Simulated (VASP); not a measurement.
# SiOs (Pm-3m) in VASP: notebook

The runs below take SiOs through single point, with PBE.

All numbers are computed with VASP 6.6.1; they aren't measurements. Logs are shortened: lines on timing, memory, paths and dates and some standing lists are left out, and cuts for length are marked.

## 1. The crystal as given

Symmetry: Pm-3m, No. 221, cubic system. The conventional cell has a = 2.938 Å, b = 2.938 Å, c = 2.938 Å, α = 90.00°, β = 90.00°, γ = 90.00°. Os (site symmetry m-3m) has 8 Si at 2.54 Å as nearest neighbours. Si (site symmetry m-3m) has 8 Os at 2.54 Å as nearest neighbours.

The cell comes from a database or a generator and needn't be the stable form of this composition.

## 2. Single point, PBE

Contents of INCAR:

```
  PREC = Accurate
  ENCUT = 520
  EDIFF = 1E-6
  ISMEAR = -1
  SIGMA = 0.05
  LREAL = False
  LASPH = True
  NELM = 100
  ALGO = Normal
  ISIF = 2
  LWAVE = False
  LCHARG = False
  GGA = PE
  NBANDS = 13
```

Contents of KPOINTS:

```
Automatic mesh
0
Gamma
  9 9 9
```

Contents of POSCAR:

```
SiOs
1.0
    2.9377890000      0.0000000000      0.0000000000
    0.0000000000      2.9377890000      0.0000000000
    0.0000000000      0.0000000000      2.9377890000
Os Si
1 1
Direct
    0.0000000000      0.0000000000      0.0000000000
    0.5000000000      0.5000000000      0.5000000000
```

Potentials or basis: VASP PAW PBE potentials, release 64 (Os, Si).

Run with:

```console
> cat potpaw_PBE.64/Os/POTCAR potpaw_PBE.64/Si/POTCAR > POTCAR
> mpirun -np 1 vasp_std > vasp.out
```

OUTCAR:

```text
PREC = Accurate
   ENCUT = 520
   EDIFF = 1E-6
   ISMEAR = -1
   LREAL = False
   LASPH = True
   NELM = 100
   ISIF = 2
   GGA = PE

 ion  position               nearest neighbor table
   1  0.000  0.000  0.000-   2 2.54   2 2.54   2 2.54   2 2.54   2 2.54   2 2.54   2 2.54   2 2.54

   2  0.500  0.500  0.500-   1 2.54   1 2.54   1 2.54   1 2.54   1 2.54   1 2.54   1 2.54   1 2.54

  LATTYP: Found a simple cubic cell.
 ALAT       =     2.9377890000

  Lattice vectors:

 A1 = (   2.9377890000,   0.0000000000,   0.0000000000)
 A2 = (   0.0000000000,   2.9377890000,   0.0000000000)
 A3 = (   0.0000000000,   0.0000000000,   2.9377890000)

Analysis of symmetry for initial positions (statically):
=====================================================================
 Subroutine PRICEL returns:
 Original cell was already a primitive cell.

 Routine SETGRP: Setting up the symmetry group for a
 simple cubic supercell.

 Subroutine GETGRP returns: Found 48 space group operations
 (whereof 48 operations were pure point group operations)
 out of a pool of 48 trial point group operations.

The static configuration has the point symmetry O_h .

Analysis of symmetry for dynamics (positions and initial velocities):
=====================================================================
 Subroutine PRICEL returns:
 Original cell was already a primitive cell.

 Routine SETGRP: Setting up the symmetry group for a
 simple cubic supercell.

 Subroutine GETGRP returns: Found 48 space group operations
 (whereof 48 operations were pure point group operations)
 out of a pool of 48 trial point group operations.

The dynamic configuration has the point symmetry O_h .

 Subroutine INISYM returns: Found 48 space group operations
 (whereof 48 operations are pure point group operations),
 and found     1 'primitive' translations

----------------------------------------------------------------------------------------

                                     Primitive cell

  volume of cell :      25.3549

  direct lattice vectors                    reciprocal lattice vectors
     2.937789000  0.000000000  0.000000000     0.340392043  0.000000000  0.000000000
     0.000000000  2.937789000  0.000000000     0.000000000  0.340392043  0.000000000
     0.000000000  0.000000000  2.937789000     0.000000000  0.000000000  0.340392043

  length of vectors
     2.937789000  2.937789000  2.937789000     0.340392043  0.340392043  0.340392043

  position of ions in fractional coordinates (direct lattice)
     0.000000000  0.000000000  0.000000000
     0.500000000  0.500000000  0.500000000

  ion indices of the primitive-cell ions
   primitive index   ion index
                 1           1
                 2           2

----------------------------------------------------------------------------------------

 KPOINTS: Automatic mesh

Automatic generation of k-mesh.
 Grid dimensions read from file:
 generate k-points for:    9    9    9

 Generating k-lattice:

  Cartesian coordinates                     Fractional coordinates (reciprocal lattice)
     0.037821338  0.000000000  0.000000000     0.111111111  0.000000000  0.000000000
     0.000000000  0.037821338  0.000000000     0.000000000  0.111111111  0.000000000
     0.000000000  0.000000000  0.037821338     0.000000000  0.000000000  0.111111111

  Length of vectors
     0.037821338  0.037821338  0.037821338

  Shift w.r.t. Gamma in fractional coordinates (k-lattice)
     0.000000000  0.000000000  0.000000000

 Subroutine IBZKPT returns following result:
 ===========================================

 Found     35 irreducible k-points:

 Following reciprocal coordinates:
            Coordinates               Weight
  0.000000  0.000000  0.000000      1.000000
  0.111111  0.000000  0.000000      6.000000
  0.222222  0.000000  0.000000      6.000000
  0.333333  0.000000  0.000000      6.000000
  0.444444  0.000000  0.000000      6.000000
  0.111111  0.111111  0.000000     12.000000
[... 16 lines left out ...]
  0.333333  0.333333  0.111111     24.000000
  0.444444  0.333333  0.111111     48.000000
 [... further k-points ...]
   k-points           NKPTS =     35   k-points in BZ     NKDIM =     35   number of bands    NBANDS=     13
   number of dos      NEDOS =    301   number of ions     NIONS =      2
   total plane-waves  NPLWV =  13824
   dimension x,y,z NGX =    24 NGY =   24 NGZ =   24
   dimension x,y,z NGXF=    48 NGYF=   48 NGZF=   48
   ions per type =               1   1
   NGX,Y,Z   is equivalent  to a cutoff of  13.58, 13.58, 13.58 a.u.
   NGXF,Y,Z  is equivalent  to a cutoff of  27.16, 27.16, 27.16 a.u.
 SYSTEM =  unknown system
   PREC   = accura    normal or accurate (medium, high low for compatibility)
   ISTART =      0    job   : 0-new  1-cont  2-samecut
   ICHARG =      2    charge: 1-file 2-atom 10-const
   ISPIN  =      1    spin polarized calculation?
   LNONCOLLINEAR =      F non collinear calculations
   LSORBIT =      F    spin-orbit coupling
   LASPH  =      T    aspherical Exc in radial PAW
   ENCUT  =  520.0 eV  38.22 Ry    6.18 a.u.   5.46  5.46  5.46*2*pi/ulx,y,z
   NELM   =    100;   NELMIN=  2; NELMDL= -5     # of ELM steps
   EDIFF  = 0.1E-05   stopping-criterion for ELM
   LREAL  =      F    real-space projection
   EDIFFG = 0.1E-04   stopping-criterion for IOM
   NSW    =      0    number of steps for IOM
   IBRION =     -1    ionic relax: 0-MD 1-quasi-New 2-CG
   NFREE  =      0    steps in history (QN), initial steepest desc. (CG)
   ISIF   =      2    stress and relaxation
   ISYM   =      2    0-nonsym 1-usesym 2-fastsym
   POTIM  = 0.5000    time-step for ionic-motion
   TEBEG  =    0.0;   TEEND  =   0.0 temperature during run
   PSTRESS=    0.0 pullay stress
   NELECT =      12.0000    total number of electrons
   NUPDOWN=      -1.0000    fix difference up-down
   EMIN   =  10.00;   EMAX   =-10.00  energy-range for DOS
   EFERMI =   0.00;   METHOD = LEGACY
   ISMEAR =    -1;   SIGMA  =   0.05  broadening in eV -4-tet -1-fermi 0-gaus
   EFERMI_NEDOS =   21; number of points for ismear=-14 and -15
   IALGO  =     38    algorithm
   IMIX   =      4    mixing-type and parameters
     AMIX     =   0.40;   BMIX     =  1.00
     AMIX_MAG =   1.60;   BMIX_MAG =  1.00
  volume/ion in A,a.u.               =      12.68        85.55
  Fermi-wavevector in a.u.,A,eV,Ry     =   1.275796  2.410905 22.145604  1.627656
  Thomas-Fermi vector in A             =   2.408488
   LORBIT       =      0    0 simple, 1 ext, 2 COOP (PROOUT), +10 PAW based schemes
   GGA     = PE    functional components
   LHFCALC =     F    Hartree Fock is set to
   AEXX    =    0.0000 exact exchange contribution
   IVDW    =     0    specifies the selected vdW correction
   LEPSILON=     F    determine dielectric tensor
   LRPA    =     F    only Hartree local field effects (RPA)
 non-spin polarized calculation
  energy-cutoff  :      520.00
  volume of cell :       25.35
 maximum number of plane-waves:       703
 NGX is ok and might be reduce to    24
   NGX = 11   NGY = 11   NGZ = 11

 number of electron      11.9999999 magnetization

 Free energy of the ion-electron system (eV)
  ---------------------------------------------------
  ext. energy  EPLUGINS =         0.00000000
  ---------------------------------------------------
  free energy    TOTEN  =       -17.32243851 eV

  energy without entropy =      -17.31830332  energy(sigma->0) =      -17.32037092

 E-fermi :  11.5478     XC(G=0): -13.1967

 val. band max:       11.2310399465   @ k =   0.4444   0.3333   0.3333
 cond. band min:      11.5530662877   @ k =   0.4444   0.4444   0.3333
 fundamental gap:      0.3220263413
 Fermi energy:        11.5478227695

 k-point     1 :       0.0000    0.0000    0.0000
  band No.  band energies     occupation
      1      -2.8078      2.00000
      2       5.7246      2.00000
      3       5.7247      2.00000
      4      10.7755      2.00000
      5      10.7755      2.00000
      6      10.7755      2.00000
      7      13.5600      0.00000
      8      13.5600      0.00000
      9      13.5600      0.00000
     10      20.7425      0.00000
     11      21.2795      0.00000
     12      21.2795      0.00000
     13      30.0113      0.00000

 k-point     2 :       0.1111    0.0000    0.0000
  band No.  band energies     occupation
      1      -2.5518      2.00000
      2       5.7376      2.00000
      3       5.8314      2.00000
      4      10.1272      2.00000
      5      10.1272      2.00000
      6      10.8243      2.00000
      7      12.7649      0.00000
      8      14.3713      0.00000
      9      14.3713      0.00000
     10      20.5096      0.00000
     11      21.0657      0.00000
     12      22.4409      0.00000
     13      28.5751      0.00000

 k-point     3 :       0.2222    0.0000    0.0000
  band No.  band energies     occupation
      1      -1.8081      2.00000
      2       5.4269      2.00000
      3       6.1212      2.00000
      4       9.0959      2.00000
      5       9.0959      2.00000
      6      10.9512      1.99999
      7      11.8268      0.00752
      8      15.9145      0.00000
      9      15.9145      0.00000
     10      18.9369      0.00000
     11      21.2716      0.00000
     12      25.3723      0.00000
     13      26.1603      0.00000
[... 305 lines left out ...]
 k-point    23 :       0.3333    0.3333    0.1111
  band No.  band energies     occupation
      1       0.9644      2.00000
      2       4.6880      2.00000
      3       6.1585      2.00000
      4       7.7618      2.00000
      5       8.7164      2.00000
      6       9.3037      2.00000
      7      13.1753      0.00000
      8      14.4273      0.00000
      9      16.8897      0.00000
     10      18.2762      0.00000
     11      22.5185      0.00000
     12      23.2837      0.00000
     13      24.8470      0.00000

 k-point    24 :       0.4444    0.3333    0.1111
  band No.  band energies     occupation
      1       1.5088      2.00000
      2       4.4071      2.00000
      3       6.1324      2.00000
      4       7.5277      2.00000
      5       9.1483      2.00000
      6       9.3631      2.00000
      7      12.9873      0.00000
      8      14.6292      0.00000
      9      15.9896      0.00000
     10      18.1758      0.00000
     11      22.0099      0.00000
     12      23.2910      0.00000
     13      25.3704      0.00000

 [... further k-points ...]

------------------------ aborting loop because EDIFF is reached ----------------------------------------

  FORCE on cell =-STRESS in cart. coord.  units (eV):
  Direction    XX          YY          ZZ          XY          YZ          ZX
  --------------------------------------------------------------------------------------
  -------------------------------------------------------------------------------------
  Total        1.1456503      1.1456503      1.1456503     -0.0000000     -0.0000000     -0.0000000
  in kB       72.3937126     72.3937126     72.3937126     -0.0000000     -0.0000000     -0.0000000
  external PRESSURE =      72.3937126 kB  Pullay stress =       0.0000000 kB

 VOLUME and BASIS-vectors are now :
 -----------------------------------------------------------------------------
  energy-cutoff  :      520.00
  volume of cell :       25.35
      direct lattice vectors                 reciprocal lattice vectors
     2.937789000  0.000000000  0.000000000     0.340392043  0.000000000  0.000000000
     0.000000000  2.937789000  0.000000000     0.000000000  0.340392043  0.000000000
     0.000000000  0.000000000  2.937789000     0.000000000  0.000000000  0.340392043

 POSITION                                       TOTAL-FORCE (eV/Angst)
 -----------------------------------------------------------------------------------
      0.00000      0.00000      0.00000         0.000000      0.000000      0.000000
      1.46889      1.46889      1.46889         0.000000      0.000000      0.000000
 -----------------------------------------------------------------------------------
    total drift:                               -0.000000      0.000000      0.000000

  FREE ENERGIE OF THE ION-ELECTRON SYSTEM (eV)
  ---------------------------------------------------
  free  energy   TOTEN  =       -17.3224385145 eV

  energy  without entropy=      -17.3183033208  energy(sigma->0) =      -17.32037092
```

It took 6.7 s on 1 thread of AMD EPYC 9R45 (Zen 5), shared host; peak memory 0.11 GiB.

What came out:

* Free energy: -17.3224 eV
* Pressure: 7.2 GPa
* Band gap on the k mesh: none (metal or under the smearing width)

Levels at points of the mesh, in eV from the Fermi level:
```
           k point  band 3  band 4  band 5  band 6  band 7  band 8  band 9  band 10
(0.00, 0.00, 0.00)   -5.82   -0.77   -0.77   -0.77    2.01    2.01    2.01     9.19
```

The run has no spin-orbit coupling, so splittings on Os are missing.

## 3. Single point, PBE

Contents of INCAR:

```
SYSTEM = SiOs
  PREC = Accurate
  ENCUT = 520
  EDIFF = 1E-7
  ISMEAR = -1
  SIGMA = 0.05
  LREAL = .FALSE.
  LASPH = .TRUE.
  NELM = 100
  ALGO = Normal
  ISIF = 2
  LWAVE = .FALSE.
  LCHARG = .FALSE.
  GGA = PE
  NBANDS = 13
```

Contents of KPOINTS:

```
Automatic mesh
0
G
  9 9 9
  0 0 0
```

POSCAR is that of step 2.

Potentials or basis: VASP PAW PBE potentials, release 64 (Os, Si).

Run with:

```console
> cat potpaw_PBE.64/Os/POTCAR potpaw_PBE.64/Si/POTCAR > POTCAR
> mpirun -np 1 vasp_std > vasp.out
```

Run time: 7.3 s. Hardware: 1 thread of AMD EPYC 9R45 (Zen 5), shared host; peak memory 0.11 GiB.

It converged, with:

| Quantity | Value |
| --- | --- |
| Free energy | -17.3224 eV |
| Pressure | 7.2 GPa |
| Band gap on the k mesh | none (metal or under the smearing width) |

Levels at points of the mesh, in eV from the Fermi level:
```
           k point  band 3  band 4  band 5  band 6  band 7  band 8  band 9  band 10
(0.00, 0.00, 0.00)   -5.82   -0.77   -0.77   -0.77    2.01    2.01    2.01     9.19
```

The run has no spin-orbit coupling, so splittings on Os are missing.
